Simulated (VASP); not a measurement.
Write the native input for VASP 6.6.1 that does the following.

* Task: single point
* Functional: r2SCAN
* Potentials or basis: VASP PAW PBE potentials, release 64 (K_sv, Cs_sv)
* Cutoff: 550 eV
* k mesh: 3 × 3 × 3
* Occupations: gaussian, width 0.05 eV
* Spin: no spin polarisation
* Dipole correction: no
* Further INCAR settings: ALGO = Normal; EDIFF = 1e-06; NBANDS = 26

CsK3:

```
K Cs
1.0
     0.00000    5.55609    5.55609
     5.55609    0.00000    5.55609
     5.55609    5.55609    0.00000
K Cs
3 1
Direct
  0.25041 0.24590 0.25132
  0.75339 0.74646 0.74958
  0.50624 0.49902 0.49755
  0.99434 0.00468 0.99750
```

One way to write it, as run:

POSCAR

```
CsK3
1.0
    0.0000000000      5.5560894014      5.5560894014
    5.5560894014      0.0000000000      5.5560894014
    5.5560894014      5.5560894014      0.0000000000
K Cs
3 1
Direct
    0.2504100000      0.2459000000      0.2513200000
    0.7533900000      0.7464600000      0.7495800000
    0.5062400000      0.4990200000      0.4975500000
    0.9943400000      0.0046800000      0.9975000000
```

INCAR.step1

```
ALGO = Normal ; EDIFF = 1E-5
ENCUT = 550 ; GGA = PE
GGA_COMPAT = F ; ISMEAR = 0
LASPH = T ; LCHARG = F
LREAL = F ; LWAVE = T
NBANDS = 26 ; NELM = 120
PREC = Accurate ; SIGMA = 0.05
```

INCAR.step2

```
ALGO = Normal ; EDIFF = 1E-6
ENCUT = 550 ; GGA_COMPAT = F
ISIF = 2 ; ISMEAR = 0
ISTART = 1 ; LASPH = T
LCHARG = F ; LMIXTAU = T
LREAL = F ; LWAVE = F
METAGGA = R2SCAN ; NBANDS = 26
NELM = 120 ; PREC = Accurate
SIGMA = 0.05
```

KPOINTS

```
k-points
0
Gamma
  3 3 3
```

Potentials or basis: VASP PAW PBE potentials, release 64 (K_sv, Cs_sv).

Launch:

```sh
$ cat potpaw_PBE.64/K_sv/POTCAR potpaw_PBE.64/Cs_sv/POTCAR > POTCAR
$ cp INCAR.step1 INCAR
$ mpirun -np 1 vasp_std > vasp.out
$ cp INCAR.step2 INCAR
$ mpirun -np 1 vasp_std > vasp.out
```

It gave:

- Pressure: 0.0 GPa
- Largest force: 0.033 eV/Å
- Band gap on the k mesh: zero (bands 18 and 19 overlap by 1.43 eV)

Caveat: the PAW data sets were made with another functional, which shifts forces and pressure a little; spin-orbit coupling is left out, which moves the levels of the heavy elements.

It took 5.8 min on 1 thread of Intel(R) Xeon(R) 6975P-C (Granite Rapids), on a shared host, peak memory 0.6 GiB.
